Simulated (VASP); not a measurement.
# Tc3Mo (Pm-3m) in VASP: notebook, part 2 of 2

VASP 6.6.1. Earlier steps stand in the parts before.

**3. Relaxation of volume and atoms at fixed shape, PBEsol**

This run uses another cell than the first one, of 14.99 Å³/atom.

Input file INCAR:

```
SYSTEM = Tc3Mo
ALGO = Normal
EDIFF = 1E-7
EDIFFG = -0.02
ENCUT = 500
GGA = PS
GGA_COMPAT = .FALSE.
IBRION = 2
ISIF = 8
ISMEAR = 1
LASPH = .TRUE.
LCHARG = .FALSE.
LREAL = .FALSE.
LWAVE = .FALSE.
NELM = 120
NELMIN = 4
NSW = 50
PREC = Accurate
SIGMA = 0.1
```

Input file KPOINTS:

```
k-points
0
G
  6 6 6
  0 0 0
```

Input file POSCAR:

```
Tc3Mo
1.0
    3.9143200000      0.0000000000      0.0000000000
    0.0000000000      3.9143200000      0.0000000000
    0.0000000000      0.0000000000      3.9143200000
Tc Mo
3 1
Direct
    0.0000000000      0.5000000000      0.5000000000
    0.5000000000      0.0000000000      0.5000000000
    0.5000000000      0.5000000000      0.0000000000
    0.0000000000      0.0000000000      0.0000000000
```

Potentials or basis: VASP PAW PBE potentials, release 64 (Tc_pv, Mo_sv).

Run with:

```
$ cat potpaw_PBE.64/Tc_pv/POTCAR potpaw_PBE.64/Mo_sv/POTCAR > POTCAR
$ mpirun -np 1 vasp_std > vasp.out
```

OUTCAR:

```text
SYSTEM = Tc3Mo
   EDIFF = 1E-7
   EDIFFG = -0.02
   ENCUT = 500
   GGA = PS
   IBRION = 2
   ISIF = 8
   ISMEAR = 1
   LASPH = .TRUE.
   LREAL = .FALSE.
   NELM = 120
   NELMIN = 4
   NSW = 50
   PREC = Accurate

 ion  position               nearest neighbor table
   1  0.000  0.500  0.500-   2 2.77   3 2.77   4 2.77   3 2.77   4 2.77   2 2.77   4 2.77   4 2.77
                             2 2.77   3 2.77   3 2.77   2 2.77
   2  0.500  0.000  0.500-   1 2.77   3 2.77   4 2.77   3 2.77   4 2.77   1 2.77   3 2.77   3 2.77
                             1 2.77   4 2.77   4 2.77   1 2.77
   3  0.500  0.500  0.000-   1 2.77   2 2.77   4 2.77   1 2.77   2 2.77   2 2.77   4 2.77   2 2.77
                             1 2.77   4 2.77   1 2.77   4 2.77
   4  0.000  0.000  0.000-   1 2.77   2 2.77   3 2.77   1 2.77   2 2.77   1 2.77   3 2.77   1 2.77
                             2 2.77   3 2.77   2 2.77   3 2.77

  LATTYP: Found a simple cubic cell.
 ALAT       =     3.9143200000

  Lattice vectors:

 A1 = (   3.9143200000,   0.0000000000,   0.0000000000)
 A2 = (   0.0000000000,   3.9143200000,   0.0000000000)
 A3 = (   0.0000000000,   0.0000000000,   3.9143200000)

Analysis of symmetry for initial positions (statically):
=====================================================================
 Subroutine PRICEL returns:
 Original cell was already a primitive cell.

 Routine SETGRP: Setting up the symmetry group for a
 simple cubic supercell.

 Subroutine GETGRP returns: Found 48 space group operations
 (whereof 48 operations were pure point group operations)
 out of a pool of 48 trial point group operations.

The static configuration has the point symmetry O_h .

Analysis of symmetry for dynamics (positions and initial velocities):
=====================================================================
 Subroutine PRICEL returns:
 Original cell was already a primitive cell.

 Routine SETGRP: Setting up the symmetry group for a
 simple cubic supercell.

 Subroutine GETGRP returns: Found 48 space group operations
 (whereof 48 operations were pure point group operations)
 out of a pool of 48 trial point group operations.

The dynamic configuration has the point symmetry O_h .

 Subroutine INISYM returns: Found 48 space group operations
 (whereof 48 operations are pure point group operations),
 and found     1 'primitive' translations

----------------------------------------------------------------------------------------

                                     Primitive cell

  volume of cell :      59.9748

  direct lattice vectors                    reciprocal lattice vectors
     3.914320000  0.000000000  0.000000000     0.255472215  0.000000000  0.000000000
     0.000000000  3.914320000  0.000000000     0.000000000  0.255472215  0.000000000
     0.000000000  0.000000000  3.914320000     0.000000000  0.000000000  0.255472215

  length of vectors
     3.914320000  3.914320000  3.914320000     0.255472215  0.255472215  0.255472215

  position of ions in fractional coordinates (direct lattice)
     0.000000000  0.500000000  0.500000000
     0.500000000  0.000000000  0.500000000
     0.500000000  0.500000000  0.000000000
     0.000000000  0.000000000  0.000000000

  ion indices of the primitive-cell ions
   primitive index   ion index
                 1           1
                 2           2
                 3           3
                 4           4

----------------------------------------------------------------------------------------

 KPOINTS: k-points

Automatic generation of k-mesh.
 Grid dimensions read from file:
 generate k-points for:    6    6    6

 Generating k-lattice:

  Cartesian coordinates                     Fractional coordinates (reciprocal lattice)
     0.042578702  0.000000000  0.000000000     0.166666667  0.000000000  0.000000000
     0.000000000  0.042578702  0.000000000     0.000000000  0.166666667  0.000000000
     0.000000000  0.000000000  0.042578702     0.000000000  0.000000000  0.166666667

  Length of vectors
     0.042578702  0.042578702  0.042578702

  Shift w.r.t. Gamma in fractional coordinates (k-lattice)
     0.000000000  0.000000000  0.000000000

 Subroutine IBZKPT returns following result:
 ===========================================

 Found     20 irreducible k-points:

 Following reciprocal coordinates:
            Coordinates               Weight
  0.000000  0.000000  0.000000      1.000000
  0.166667  0.000000  0.000000      6.000000
  0.333333  0.000000  0.000000      6.000000
  0.500000  0.000000  0.000000      3.000000
  0.166667  0.166667  0.000000     12.000000
  0.333333  0.166667  0.000000     24.000000
[... 12 lines left out ...]
  0.500000  0.500000  0.333333      6.000000
  0.500000  0.500000  0.500000      1.000000
   k-points           NKPTS =     20   k-points in BZ     NKDIM =     20   number of bands    NBANDS=     31
   number of dos      NEDOS =    301   number of ions     NIONS =      4
   total plane-waves  NPLWV =  27000
   dimension x,y,z NGX =    30 NGY =   30 NGZ =   30
   dimension x,y,z NGXF=    60 NGYF=   60 NGZF=   60
   ions per type =               3   1
   NGX,Y,Z   is equivalent  to a cutoff of  12.74, 12.74, 12.74 a.u.
   NGXF,Y,Z  is equivalent  to a cutoff of  25.48, 25.48, 25.48 a.u.
 SYSTEM =  Tc3Mo
   PREC   = accura    normal or accurate (medium, high low for compatibility)
   ISTART =      0    job   : 0-new  1-cont  2-samecut
   ICHARG =      2    charge: 1-file 2-atom 10-const
   ISPIN  =      1    spin polarized calculation?
   LNONCOLLINEAR =      F non collinear calculations
   LSORBIT =      F    spin-orbit coupling
   LASPH  =      T    aspherical Exc in radial PAW
   ENCUT  =  500.0 eV  36.75 Ry    6.06 a.u.   7.14  7.14  7.14*2*pi/ulx,y,z
   NELM   =    120;   NELMIN=  4; NELMDL= -5     # of ELM steps
   EDIFF  = 0.1E-06   stopping-criterion for ELM
   LREAL  =      F    real-space projection
   EDIFFG = -.2E-01   stopping-criterion for IOM
   NSW    =     50    number of steps for IOM
   IBRION =      2    ionic relax: 0-MD 1-quasi-New 2-CG
   NFREE  =      1    steps in history (QN), initial steepest desc. (CG)
   ISIF   =      8    stress and relaxation
   ISYM   =      2    0-nonsym 1-usesym 2-fastsym
   POTIM  = 0.5000    time-step for ionic-motion
   TEBEG  =    0.0;   TEEND  =   0.0 temperature during run
   PSTRESS=    0.0 pullay stress
   NELECT =      53.0000    total number of electrons
   NUPDOWN=      -1.0000    fix difference up-down
   EMIN   =  10.00;   EMAX   =-10.00  energy-range for DOS
   EFERMI =   0.00;   METHOD = LEGACY
   ISMEAR =     1;   SIGMA  =   0.10  broadening in eV -4-tet -1-fermi 0-gaus
   EFERMI_NEDOS =   21; number of points for ismear=-14 and -15
   IALGO  =     38    algorithm
   IMIX   =      4    mixing-type and parameters
     AMIX     =   0.40;   BMIX     =  1.00
     AMIX_MAG =   1.60;   BMIX_MAG =  1.00
  volume/ion in A,a.u.               =      14.99       101.18
  Fermi-wavevector in a.u.,A,eV,Ry     =   1.571003  2.968766 33.579882  2.468052
  Thomas-Fermi vector in A             =   2.672652
   LORBIT       =      0    0 simple, 1 ext, 2 COOP (PROOUT), +10 PAW based schemes
   GGA     = PS    functional components
   LHFCALC =     F    Hartree Fock is set to
   AEXX    =    0.0000 exact exchange contribution
   IVDW    =     0    specifies the selected vdW correction
   LEPSILON=     F    determine dielectric tensor
   LRPA    =     F    only Hartree local field effects (RPA)
 conjugate gradient relaxation of ions
 non-spin polarized calculation
 Methfessel and Paxton  Order N= 1 SIGMA  =   0.10
  energy-cutoff  :      500.00
  volume of cell :       59.97
 maximum number of plane-waves:      1568
 NGX is ok and might be reduce to    30
   NGX = 15   NGY = 15   NGZ = 15

--------------------------------------- Ionic step        1  -------------------------------------------

 number of electron      52.9999979 magnetization

 Free energy of the ion-electron system (eV)
  ---------------------------------------------------
  ext. energy  EPLUGINS =         0.00000000
  ---------------------------------------------------
  free energy    TOTEN  =       -45.02038669 eV

  energy without entropy =      -45.02515483  energy(sigma->0) =      -45.02197607

------------------------ aborting loop because EDIFF is reached ----------------------------------------

  FORCE on cell =-STRESS in cart. coord.  units (eV):
  Direction    XX          YY          ZZ          XY          YZ          ZX
  --------------------------------------------------------------------------------------
  -------------------------------------------------------------------------------------
  Total       -4.4967955     -4.4967955     -4.4967955      0.0000000     -0.0000000      0.0000000
  in kB     -120.1281369   -120.1281369   -120.1281369      0.0000000     -0.0000000      0.0000000
  external PRESSURE =    -120.1281369 kB  Pullay stress =       0.0000000 kB
[... 99 lines left out ...]
  energy  without entropy=      -45.1189661431  energy(sigma->0) =      -45.11740747

--------------------------------------- Ionic step        4  -------------------------------------------

 number of electron      52.9999995 magnetization

 Free energy of the ion-electron system (eV)
  ---------------------------------------------------
  ext. energy  EPLUGINS =         0.00000000
  ---------------------------------------------------
  free energy    TOTEN  =       -45.11685990 eV

  energy without entropy =      -45.11908509  energy(sigma->0) =      -45.11760163

 E-fermi :  12.8645     XC(G=0): -13.9338

 val. band max:       12.8211172829   @ k =   0.5000   0.3333   0.0000
 cond. band min:      12.8673299702   @ k =   0.1667   0.1667   0.1667
 fundamental gap:      0.0462126873
 Fermi energy:        12.8644703403

 k-point     1 :       0.0000    0.0000    0.0000
  band No.  band energies     occupation
      1     -47.8159      2.00000
      2     -26.3799      2.00000
      3     -26.3799      2.00000
      4     -26.3799      2.00000
      5     -25.8040      2.00000
      6     -25.8040      2.00000
[... 700 lines left out ...]
  FREE ENERGIE OF THE ION-ELECTRON SYSTEM (eV)
  ---------------------------------------------------
  free  energy   TOTEN  =       -45.1168598985 eV

  energy  without entropy=      -45.1190850904  energy(sigma->0) =      -45.11760163

 reached required accuracy - stopping structural energy minimisation
```

OSZICAR:

```text
N       E                     dE             d eps       ncg     rms          rms(c)
DAV:   1     0.689949480264E+03    0.68995E+03   -0.30761E+04  1240   0.172E+03
DAV:   2    -0.195283587740E+02   -0.70948E+03   -0.69925E+03  1352   0.530E+02
DAV:   3    -0.479317787493E+02   -0.28403E+02   -0.27433E+02  1649   0.108E+02
[... 44 lines left out ...]
DAV:   4    -0.451168326524E+02    0.70070E-04   -0.68435E-04  1553   0.125E-01    0.602E-02
DAV:   5    -0.451168587347E+02   -0.26082E-04   -0.51238E-05  1522   0.407E-02    0.796E-03
DAV:   6    -0.451168596742E+02   -0.93948E-06   -0.61286E-06  1562   0.141E-02    0.198E-03
DAV:   7    -0.451168598650E+02   -0.19079E-06   -0.15212E-07   815   0.242E-03    0.648E-04
DAV:   8    -0.451168598985E+02   -0.33544E-07   -0.15750E-08   662   0.987E-04
   4 F= -.45116860E+02 E0= -.45117602E+02  d E =-.964732E-01
```

Wall time 2.2 min (1 thread of Intel Xeon 8481C, shared host); peak memory 0.19 GiB.

Results:

| Item | Value |
| --- | --- |
| Free energy | -45.1169 eV |
| Relaxed volume | 14.38 Å³/atom |
| Relaxed cell | a = 3.860 Å, b = 3.860 Å, c = 3.860 Å, α = 90.00°, β = 90.00°, γ = 90.00° |
| Space group after relaxing (to 0.1 Å) | Pm-3m (No. 221) |
| Energy gained by relaxing | 24.1 meV/atom |
| Ionic steps | 4 |
| Pressure after relaxing | -0.1 GPa |
| Band gap on the k mesh | zero (an odd number of electrons rules out a gap without spin polarisation) |

The path:
| step | energy change (eV) | largest force (eV/Å) | pressure (GPa) | volume (Å³) |
| --- | --- | --- | --- | --- |
| 1 | 0.0000 | 0.0000 | -12.01 | 59.97 |
| 2 | 0.8721 | 0.0000 | 51.44 | 50.74 |
| 3 | -0.0962 | 0.0000 | -0.64 | 57.62 |
| 4 | -0.0965 | 0.0000 | -0.10 | 57.52 |

Final structure:
```
CELL_PARAMETERS angstrom
3.86008 0.00000 0.00000
0.00000 3.86008 0.00000
0.00000 0.00000 3.86008
ATOMIC_POSITIONS crystal
Tc 0.00000 0.50000 0.50000
Tc 0.50000 0.00000 0.50000
Tc 0.50000 0.50000 0.00000
Mo 0.00000 0.00000 0.00000
```

Caveat: the PAW data sets were made with another functional, which shifts forces and pressure a little.

The gap in the log of VASP goes by the Fermi energy; the results here count the filled bands.